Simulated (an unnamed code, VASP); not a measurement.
# K2Te: VASP beside the unnamed code, part 2 of 2

Wanted: the spread between two codes on one cell, functional and k mesh. The cell is taken from a series of runs on this material, whose earlier steps may have relaxed, scaled, displaced or heated it; both programs get it as it stands.

VASP 6.6.1 and the unnamed code.

So far: Starting point; VASP: zone-centre phonons, LDA.

### Step 2. VASP: zone-centre phonons, LDA (continued)

Level of this step: LDA; plane waves and PAW (K_sv, Te) (VASP).

Numbers of over 12 decimals in the logs are rounded to 6 here.

Parts of OUTCAR (step 2):

```text
ion  position               nearest neighbor table
   1  0.250  0.250  0.250-   3 3.41   3 3.41   3 3.41   3 3.41
   2  0.750  0.750  0.750-   3 3.41   3 3.41   3 3.41   3 3.41
   3  0.000  0.000  0.000-   2 3.41   2 3.41   2 3.41   1 3.41   1 3.41   1 3.41   2 3.41   1 3.41

  LATTYP: Found a face centered cubic cell.
 ALAT       =     7.8734444560

 Subroutine GETGRP returns: Found 48 space group operations
 (whereof 48 operations were pure point group operations)

The static configuration has the point symmetry O_h .

 Found     16 irreducible k-points:

   k-points           NKPTS =     16   k-points in BZ     NKDIM =     16   number of bands    NBANDS=     18

   dimension x,y,z NGX =    42 NGY =   42 NGZ =   42
   dimension x,y,z NGXF=    84 NGYF=   84 NGZF=   84

   ENCUT  =  500.0 eV  36.75 Ry    6.06 a.u.  10.15 10.15 10.15*2*pi/ulx,y,z

   NELECT =      24.0000    total number of electrons

 k-points in reciprocal lattice and weights: Automatic mesh
   0.00000000  0.00000000  0.00000000       0.005
   0.16666667  0.00000000  0.00000000       0.037
   0.33333333  0.00000000  0.00000000       0.037
   0.50000000  0.00000000  0.00000000       0.019
   0.16666667  0.16666667  0.00000000       0.028
   0.33333333  0.16666667  0.00000000       0.111
   0.50000000  0.16666667  0.00000000       0.111
  -0.33333333  0.16666667  0.00000000       0.111
  -0.16666667  0.16666667  0.00000000       0.056
[...]
-0.33333333  0.33333333  0.16666667       0.111
  -0.33333333  0.50000000  0.16666667       0.056

 average (electrostatic) potential at core
       1 -35.8959       2 -35.8959       3 -92.5864

  Total        0.3173664      0.3173664      0.3173664      0.0000000      0.0000000      0.0000000
  in kB        4.1671322      4.1671322      4.1671322      0.0000000      0.0000000      0.0000000
  external PRESSURE =       4.1671322 kB  Pullay stress =       0.0000000 kB

  energy-cutoff  :      500.00
  volume of cell :      122.02
      direct lattice vectors                 reciprocal lattice vectors
     0.000000000  3.936722228  3.936722228    -0.127009215  0.127009215  0.127009215
     3.936722228  0.000000000  3.936722228     0.127009215 -0.127009215  0.127009215
     3.936722228  3.936722228  0.000000000     0.127009215  0.127009215 -0.127009215

 POSITION                                       TOTAL-FORCE (eV/Angst)
 -----------------------------------------------------------------------------------
      1.96836      1.96836      1.96836        -0.000000     -0.000000      0.000000
      5.90508      5.90508      5.90508         0.000000      0.000000      0.000000
      0.00000      0.00000      0.00000        -0.000000     -0.000000     -0.000000
 -----------------------------------------------------------------------------------
    total drift:                               -0.000000     -0.000000     -0.000000

 MACROSCOPIC STATIC DIELECTRIC TENSOR (including local field effects in DFT)
 ------------------------------------------------------
           3.628381    -0.000000    -0.000000
           0.000000     3.628381    -0.000000
           0.000000     0.000000     3.628381
 ------------------------------------------------------

 PIEZOELECTRIC TENSOR (including local field effects)  for field in x, y, z        (C/m^2)
          XX          YY          ZZ          XY          YZ          ZX
  --------------------------------------------------------------------------------
  x     0.00000     0.00000     0.00000     0.00000     0.00000     0.00000
  y     0.00000     0.00000     0.00000     0.00000     0.00000     0.00000
  z     0.00000     0.00000     0.00000     0.00000     0.00000     0.00000

 BORN EFFECTIVE CHARGES (including local field effects) (in |e|, cummulative output)
 ---------------------------------------------------------------------------------
 ion    1
    1     0.92074     0.00000     0.00000
    2     0.00000     0.92074     0.00000
    3     0.00000     0.00000     0.92074
 ion    2
    1     0.92074     0.00000     0.00000
    2     0.00000     0.92074     0.00000
    3     0.00000     0.00000     0.92074
 ion    3
    1    -1.84148     0.00000     0.00000
    2     0.00000    -1.84148     0.00000
    3     0.00000     0.00000    -1.84148

 Eigenvectors and eigenvalues of the dynamical matrix
 ----------------------------------------------------

   1 f  =    3.643326 THz    22.891691 2PiTHz  121.528265 cm-1    15.067578 meV
             X         Y         Z           dx          dy          dz
      1.968361  1.968361  1.968361     0.000000   -0.000000    0.707107
      5.905083  5.905083  5.905083    -0.000000   -0.000000   -0.707107
      0.000000  0.000000  0.000000     0.000000    0.000000    0.000000

   2 f  =    3.643326 THz    22.891691 2PiTHz  121.528265 cm-1    15.067578 meV
             X         Y         Z           dx          dy          dz
      1.968361  1.968361  1.968361    -0.666667    0.235702    0.000000
      5.905083  5.905083  5.905083     0.666667   -0.235702   -0.000000
      0.000000  0.000000  0.000000     0.000000   -0.000000    0.000000

   3 f  =    3.643326 THz    22.891691 2PiTHz  121.528265 cm-1    15.067578 meV
             X         Y         Z           dx          dy          dz
      1.968361  1.968361  1.968361    -0.235702   -0.666667   -0.000000
      5.905083  5.905083  5.905083     0.235702    0.666667    0.000000
      0.000000  0.000000  0.000000     0.000000    0.000000    0.000000

   4 f  =    3.598039 THz    22.607149 2PiTHz  120.017678 cm-1    14.880289 meV
             X         Y         Z           dx          dy          dz
      1.968361  1.968361  1.968361     0.000000    0.556896    0.000000
      5.905083  5.905083  5.905083    -0.000000    0.556896   -0.000000
      0.000000  0.000000  0.000000     0.000000   -0.616225    0.000000

   5 f  =    3.598039 THz    22.607149 2PiTHz  120.017678 cm-1    14.880289 meV
             X         Y         Z           dx          dy          dz
      1.968361  1.968361  1.968361     0.556896    0.000000    0.000000
      5.905083  5.905083  5.905083     0.556896    0.000000    0.000000
      0.000000  0.000000  0.000000    -0.616225    0.000000    0.000000

   6 f  =    3.598039 THz    22.607149 2PiTHz  120.017678 cm-1    14.880289 meV
             X         Y         Z           dx          dy          dz
      1.968361  1.968361  1.968361     0.000000    0.000000    0.556896
      5.905083  5.905083  5.905083     0.000000    0.000000    0.556896
      0.000000  0.000000  0.000000     0.000000    0.000000   -0.616225

   7 f/i=    0.000870 THz     0.005466 2PiTHz    0.029020 cm-1     0.003598 meV
             X         Y         Z           dx          dy          dz
      1.968361  1.968361  1.968361     0.000000    0.435737   -0.000000
      5.905083  5.905083  5.905083     0.000000    0.435737    0.000000
      0.000000  0.000000  0.000000     0.000000    0.787570    0.000000

   8 f/i=    0.000870 THz     0.005466 2PiTHz    0.029020 cm-1     0.003598 meV
             X         Y         Z           dx          dy          dz
      1.968361  1.968361  1.968361    -0.435737    0.000000    0.000000
      5.905083  5.905083  5.905083    -0.435737    0.000000    0.000000
      0.000000  0.000000  0.000000    -0.787570    0.000000    0.000000

   9 f/i=    0.000870 THz     0.005466 2PiTHz    0.029020 cm-1     0.003598 meV
             X         Y         Z           dx          dy          dz
      1.968361  1.968361  1.968361     0.000000    0.000000   -0.435737
      5.905083  5.905083  5.905083     0.000000    0.000000   -0.435737
      0.000000  0.000000  0.000000     0.000000    0.000000   -0.787570

 MACROSCOPIC STATIC DIELECTRIC TENSOR IONIC CONTRIBUTION
 ------------------------------------------------------
           1.958674     0.000000    -0.000000
           0.000000     1.958674     0.000000
          -0.000000     0.000000     1.958674
 ------------------------------------------------------

 ELASTIC MODULI CONTR FROM IONIC RELAXATION (kBar)
 Direction    XX          YY          ZZ          XY          YZ          ZX
 --------------------------------------------------------------------------------
 XX          -0.0000     -0.0000     -0.0000      0.0000     -0.0000      0.0000
 YY          -0.0000     -0.0000      0.0000     -0.0000     -0.0000      0.0000
 ZZ          -0.0000      0.0000     -0.0000      0.0000     -0.0000     -0.0000
 XY           0.0000     -0.0000      0.0000    -54.8933      0.0000      0.0000
 YZ          -0.0000     -0.0000     -0.0000      0.0000    -54.8933      0.0000
 ZX           0.0000      0.0000     -0.0000      0.0000      0.0000    -54.8933
 --------------------------------------------------------------------------------

 PIEZOELECTRIC TENSOR IONIC CONTR  for field in x, y, z        (C/m^2)
          XX          YY          ZZ          XY          YZ          ZX
  --------------------------------------------------------------------------------
  x     0.00000    -0.00000    -0.00000     0.00000     0.00000     0.00000
  y    -0.00000     0.00000     0.00000    -0.00000    -0.00000    -0.00000
  z    -0.00000     0.00000     0.00000     0.00000    -0.00000    -0.00000
```

### Step 3. The unnamed code: zone-centre phonons, LDA

The unnamed code runs on its default PAW (the set named soft_2) files.

The same cell, functional (in two slightly different forms) and mesh now go to the unnamed code, which takes its cutoff from its data sets.

File input.yaml:

```yaml
crystal:
  lattice:
    - [0.0, 3.936722228, 3.936722228]
    - [3.936722228, 0.0, 3.936722228]
    - [3.936722228, 3.936722228, 0.0]
  atoms:
    - { symbol: K, position: [0.25, 0.25, 0.25] }
    - { symbol: K, position: [0.75, 0.75, 0.75] }
    - { symbol: Te, position: [0.0, 0.0, 0.0] }
kpoints:
  mp_grid: { grid: [6, 6, 6] }
hamiltonian:
  xc: lda
scf:
  occupations: { method: fixed }
output:
  eigenvalues: true
phonons:
  method: dfpt
  dielectric: true
  rigid_motions: translations
```

Launch:

```
> dft run input.yaml --threads 4 --pin off --max-ram 9216MiB --backend cpu --events-out ev --progress --plain --runs-dir out
```

The log of the run:

```text
Engine: dft, aarch64-unknown-linux-gnu
Pseudopotentials: kind: paw
Pseudopotential: K, paw, valence charge 9, recommended cutoff 420 eV (normal), K.paw
Pseudopotential: Te, paw, valence charge 16, recommended cutoff 420 eV (normal), Te.paw
Functional definition: SPW92
  exchange = slater_x
  correlation = pw_c
Crystal: 3 atoms, lattice volume = 122.021 Å³
Basis set: ecut = 420 eV, 2421 PW (Γ), exchange–correlation on 80×80×80 points (8 copies of the dense FFT grid, shifted against one another)
Bands: 21, of which v1, the nominal top of the filled ones, is band 17 counted from 1 (16 counted from 0)
Symmetry: 48 space group operations
k-points: 46 of 216 (irreducible under 4 space group operations, time reversal used)
Non-local potential: K, projectors of the file, l = 0: 3, l = 1: 2, l = 2: 2
Non-local potential: Te, projectors of the file, l = 0: 2, l = 1: 2, l = 2: 2, l = 3: 2
PAW form: soft (Blöchl's): semilocal exchange-correlation on the pseudo side does not see the compensation charge
PAW frozen core: K, regenerated for the run's functional, and the local potential with it (the file was generated under x = pbe(κ = 0.804, μ = 0.219515), c = pbe(β = 0.066725))
PAW frozen core: Te, regenerated for the run's functional, and the local potential with it (the file was generated under x = pbe(κ = 0.804, μ = 0.219515), c = pbe(β = 0.066725))
PAW one-centre angular grid: K, 110 points (default); XC on 64 Gauss nodes
PAW one-centre angular grid: Te, 590 points (default); XC on 64 Gauss nodes
Initial density: superposition of atomic densities (neutral atoms: chi_scale 0, normalization atom), corrected by the library's trained network
Initial wavefunctions: pseudopotential atomic-orbital guess
Functional: x = slater, c = lda
SCF iter   1: F=—  HF=-9822.832203 eV  |F-HF|=—  |Δ(HF+E_count)|=         —  Δρ=4.58e-3  dr2=1.23e-2  ethr=1.77e-3  ⟨swp⟩=5.0  Hψ=4200  notcnv=0  defer=76
preconditioner: auto → none  [insulator: Δε(μ)=2.187 eV  Ē_g=13.313 eV  n_scr=14 (ndim 8)  ℏωp=15.0 eV  f_vac=0.168  ε∞_Penn≈2.3]
SCF iter   2: F=—  HF=-9822.827866 eV  |F-HF|=—  |Δ(HF+E_count)|=   4.34e-3  Δρ=2.20e-3  dr2=2.20e-3  ethr=3.61e-5  ⟨swp⟩=2.6  Hψ=1902  notcnv=0  defer=87
SCF iter   3: F=—  HF=-9822.827483 eV  |F-HF|=—  |Δ(HF+E_count)|=   3.83e-4  Δρ=2.69e-4  dr2=7.03e-5  ethr=6.48e-6  ⟨swp⟩=2.5  Hψ=1258  notcnv=0  defer=87
SCF iter   4: F=—  HF=-9822.827468 eV  |F-HF|=—  |Δ(HF+E_count)|=   1.43e-5  Δρ=3.82e-5  dr2=4.68e-6  ethr=2.07e-7  ⟨swp⟩=2.0  Hψ=1472  notcnv=0  defer=45
SCF iter   5: F=—  HF=-9822.827466 eV  |F-HF|=—  |Δ(HF+E_count)|=   2.70e-6  Δρ=1.78e-5  dr2=5.00e-7  ethr=1.38e-8  ⟨swp⟩=2.0  Hψ=1150  notcnv=0  defer=8
SCF iter   6: F=—  HF=-9822.827466 eV  |F-HF|=—  |Δ(HF+E_count)|=   6.53e-7  Δρ=5.20e-6  dr2=4.08e-8  ethr=1.47e-9  ⟨swp⟩=3.0  Hψ=1523  notcnv=0  defer=2
SCF iter   7: F=—  HF=-9822.827466 eV  |F-HF|=—  |Δ(HF+E_count)|=   7.37e-9  Δρ=1.28e-6  dr2=2.39e-9  ethr=1.20e-10  ⟨swp⟩=2.0  Hψ=1150  notcnv=0  defer=2
SCF iter   8: F=-9822.827466 eV  HF=-9822.827466 eV  |F-HF|=1.64e-11  |Δ(HF+E_count)|=  7.26e-10  Δρ=1.17e-7  dr2=2.16e-11  ethr=1.00e-12  ⟨swp⟩=7.7  Hψ=6752  notcnv=0
SCF 1 converged in 8 iterations: F = -9822.827466 eV  dr2 = 2.16e-11
  greatest PAW one-centre occupation: 0.999 electrons in one spin orbital (limit 2), on the Te atom at site 2 (counted from 0), in its partial waves of l = 2
NSCF: frozen V_eff on 2 k-points
DFPT response loops at Γ: preconditioner auto → none (the input reference at scf.mixing.eps_inf says where Resta's filter doesn't serve); β = 0.50; Broyden in place of MSR1
── the response to a field inside a basis, on 6×6×6 k-points: an SCF that follows is theirs, and a resumed run solves both again ──
Bands: 18, of which v1, the nominal top of the filled ones, is band 17 counted from 1 (16 counted from 0)
k-points: 28 of 216 (irreducible under 12 space group operations)
Initial density: handed on by an earlier stage of this run
Initial wavefunctions: pseudopotential atomic-orbital guess (no wavefunctions were taken with the density)
Eigensolver: Dense (28 Hₖ)
SCF iter   1: F=—  HF=-9822.824580 eV  |F-HF|=—  |Δ(HF+E_count)|=         —  Δρ=5.80e-5  dr2=7.68e-7  ethr=1.00e-1
preconditioner: auto → none  [insulator: Δε(μ)=2.361 eV  Ē_g=12.103 eV  n_scr=14 (ndim 8)  ℏωp=15.0 eV  f_vac=0.160  ε∞_Penn≈2.5]
SCF iter   2: F=—  HF=-9822.824579 eV  |F-HF|=—  |Δ(HF+E_count)|=   3.04e-7  Δρ=2.75e-5  dr2=2.30e-7  ethr=2.26e-9
SCF iter   3: F=-9822.824579 eV  HF=-9822.824580 eV  |F-HF|=5.79e-8  |Δ(HF+E_count)|=   6.85e-8  Δρ=5.95e-6  dr2=6.84e-8  ethr=6.75e-10
SCF 1 converged in 3 iterations: F = -9822.824579 eV  dr2 = 6.84e-8
DFPT response loops at Γ: mixed as the last ones told, above
SCF converged after 8 iterations
Free energy (F): -9822.827466 eV
Harris-Foulkes:  -9822.827466 eV  (|F-HF|=1.64e-11)
Internal energy: -9822.827466 eV  (E = F + TS)
E sigma→0 (E₀):  -9822.827466 eV
Fermi energy:    2.981346 eV
--- Per-component energies (eV) ---
  E_band       = -527.286458
  E_kinetic    = 690.856507
  E_local      = -2970.318563  (includes V_loc(G=0)·N_el)
  E_nonlocal   = -273.029201
  E_hartree    = 1451.586940
  E_xc         = -390.491376
  E_vxc        = -432.869712  (∫ρ·V_xc dr)
  E_paw        = -5996.290580  (= ΣΔE_a)
  E_vpaw       = -445.099054  (= ΣTr[D̂ρ^β])
  E_aug_tail   = -0.000178  (compensation charges beyond the density's cutoff)
  E_ewald      = -2336.334676
  E_core_change = 1.193661  (= ΣΔE_core)
  E_smearing   = -0.000000  (= −TS)
  E_closure    = 0.000000  (closes the sum)
  Σ components = -9822.827466   (vs F -9822.827466, Δ=0.00e0)
--- Band table (eV; the first three rows and the last of 46) ---
  k-point 0: bands = [... 13 lower, -5.7320, 2.8652, 2.8652, 2.8652, 5.1708, 7.8482, 7.8482, 9.7893]
  k-point 1: bands = [... 13 lower, -5.6813, 2.5945, 2.8909, 2.8909, 5.7638, 7.8468, 7.8468, 9.3842]
  k-point 2: bands = [... 13 lower, -5.5820, 2.2660, 2.9418, 2.9418, 6.6926, 7.9051, 7.9051, 8.2823]
  k-point 45: bands = [... 13 lower, -5.4918, 2.3818, 2.5849, 2.9633, 6.4606, 7.9147, 8.2362, 8.5398]
--- Phonons (Γ-DFPT): 2 representative perturbations + reference, on 46 of 216 k-points (Σ response iterations 6) ---
  k mesh reduced under 4 symmetry operations, with k and −k counted as one. Each operation leaves every solved perturbation unchanged. A smaller set is not considered because the run solves the response to a homogeneous field
  ASR residual: 7.280e-5 → 0.000e0 eV/Å²; symmetrization residual: 1.390e-6 eV/Å²
  ASR residual per site (eV/Å²): 7.28e-5 7.28e-5 3.04e-5
  Γ frequencies (cm⁻¹): 0.00 0.00 0.00 119.03 119.03 119.03 120.77 120.77 120.77
  ε∞ (high-frequency dielectric tensor):
        3.624217     0.000000     0.000000
        0.000000     3.624217     0.000000
        0.000000     0.000000     3.624217
  ε⁰ (static dielectric tensor: ions relaxed, cell fixed):
        5.615421     0.000000     0.000000
        0.000000     5.615421     0.000000
        0.000000     0.000000     5.615421
  ε⁰ − ε∞ (ionic part):
        1.991204     0.000000     0.000000
        0.000000     1.991204     0.000000
        0.000000     0.000000     1.991204
  softest optical mode at Γ: 119.03 cm⁻¹; the repairs (sum rule, projections) moved no ω² at Γ by more than (0.77 cm⁻¹)²
  Born effective charges Z* (e; rows j = field, columns β = displacement):
    site 0:
         0.92083    0.00000   -0.00000
         0.00000    0.92083   -0.00000
        -0.00000   -0.00000    0.92083
    site 1:
         0.92083    0.00000   -0.00000
         0.00000    0.92083    0.00000
         0.00000    0.00000    0.92083
    site 2:
        -1.84166   -0.00000    0.00000
        -0.00000   -1.84166   -0.00000
        -0.00000    0.00000   -1.84166
  Z* charge neutrality: 2.300e-3 e pre-enforcement
  solved inside a basis spanned on kpoints, on 6×6×6 k-points, its susceptibility summed on 10×10×10: ε∞ is read to err by 8.0e-3, Z* by 1.8e-2 e (field_mesh: kpoints solves on kpoints); Z* is corrected for what the basis lacks
  optical modes at Γ without the LO–TO term, one row a degenerate level:
      ω (cm⁻¹)  modes    IR ((D/Å)²/amu)
        119.03      3             4.8417
        120.77      3             0.0000
  optical modes at Γ + LO–TO along q̂ = [1.0000, 0.0000, 0.0000]:
      ω (cm⁻¹)  modes    IR ((D/Å)²/amu)
        119.03      2             3.2278
        120.77      3             0.0000
        148.16      1             1.6139
  optical modes at Γ + LO–TO along q̂ = [0.0000, 1.0000, 0.0000]:
      ω (cm⁻¹)  modes    IR ((D/Å)²/amu)
        119.03      2             3.2278
        120.77      3             0.0000
        148.16      1             1.6139
  optical modes at Γ + LO–TO along q̂ = [0.0000, 0.0000, 1.0000]:
      ω (cm⁻¹)  modes    IR ((D/Å)²/amu)
        119.03      2             3.2278
        120.77      3             0.0000
        148.16      1             1.6139
```

Elapsed: 22 s, on 4 threads of Arm Neoverse V2, shared host; peak memory 0.81 GiB.

In the SCF lines HF is the Harris–Foulkes energy and dr2 the Hartree energy of the density residual, in eV; the loop may stop once dr2 is under the threshold and the program's other checks hold. Hψ counts applications of the Hamiltonian.

### Step 4. Differences

Known differences besides the potentials themselves: the two LDA forms differ slightly; fixed occupations in the unnamed code, narrow Gaussian smearing in VASP; VASP's response is taken on the typed mesh, the unnamed code refines its own for the field response alone; the data sets hold 34 valence electrons in the unnamed code (on its default PAW (the set named soft_2) files) and 24 in VASP; the cutoff is 420 eV in the unnamed code and 500 eV in VASP; VASP's log shows a relativistic correction to its local exchange, the unnamed code's none. Total energies have different zeros and are not compared.

The two programs side by side:

| quantity | unnamed code | VASP | difference |
| --- | --- | --- | --- |
| ε∞ xx | 3.62 | 3.63 | -0.12 % |
| ε∞ yy | 3.62 | 3.63 | -0.12 % |
| ε∞ zz | 3.62 | 3.63 | -0.12 % |
| Born charge of K1 (mean of the diagonal) (e) | 0.92 | 0.92 | 0.00 |
| Born charge of Te3 (mean of the diagonal) (e) | -1.84 | -1.84 | 0.00 |
| optical mode 1 to 3 (cm⁻¹) | 119.0 | 120.0 | -0.82 % |
| optical mode 4 to 6 (cm⁻¹) | 120.8 | 121.5 | -0.62 % |

Modes are paired by rising frequency, not by their patterns, so a pair may set unlike modes beside each other; they are those without the splitting of longitudinal modes.

### Step 5. What came out

```json
{
  "r.m.s. difference of the optical zone-centre modes, each program's sorted by frequency (zone-centre phonons, LDA)": "0.88 cm⁻¹",
  "difference in optical mode 1 to 3 (zone-centre phonons, LDA)": "-0.8 %"
}
```

What this shows: The r.m.s. difference of the optical zone-centre modes, each program's sorted by frequency is 0.88 cm⁻¹ (zone-centre phonons, LDA). The data sets hold unlike numbers of valence electrons (34 in the unnamed code and 24 in VASP), so part of the differences may come from the potentials. Among the rows given in per cent, the largest difference of the zone-centre phonons, LDA pair is in optical mode 1 to 3, -0.8 %. Such differences can come from data sets, numerical settings and the points named under the comparisons, not from the functional's error against experiment.

[Lines on the potential files, build, host, timing and source positions are cut from VASP's logs without a mark.]

[Logs are printed without paths, hosts, clocks, repeated set-up lines and the standing remarks that a program may print on its own settings, such as how far it seeks lower states.]

[Hosts, paths, dates, database ids (printed as entryN), source tags and the programs' standing remarks are cut or masked in the printed files.]

[VASP runs that did not converge can be left out without a line of their own.]
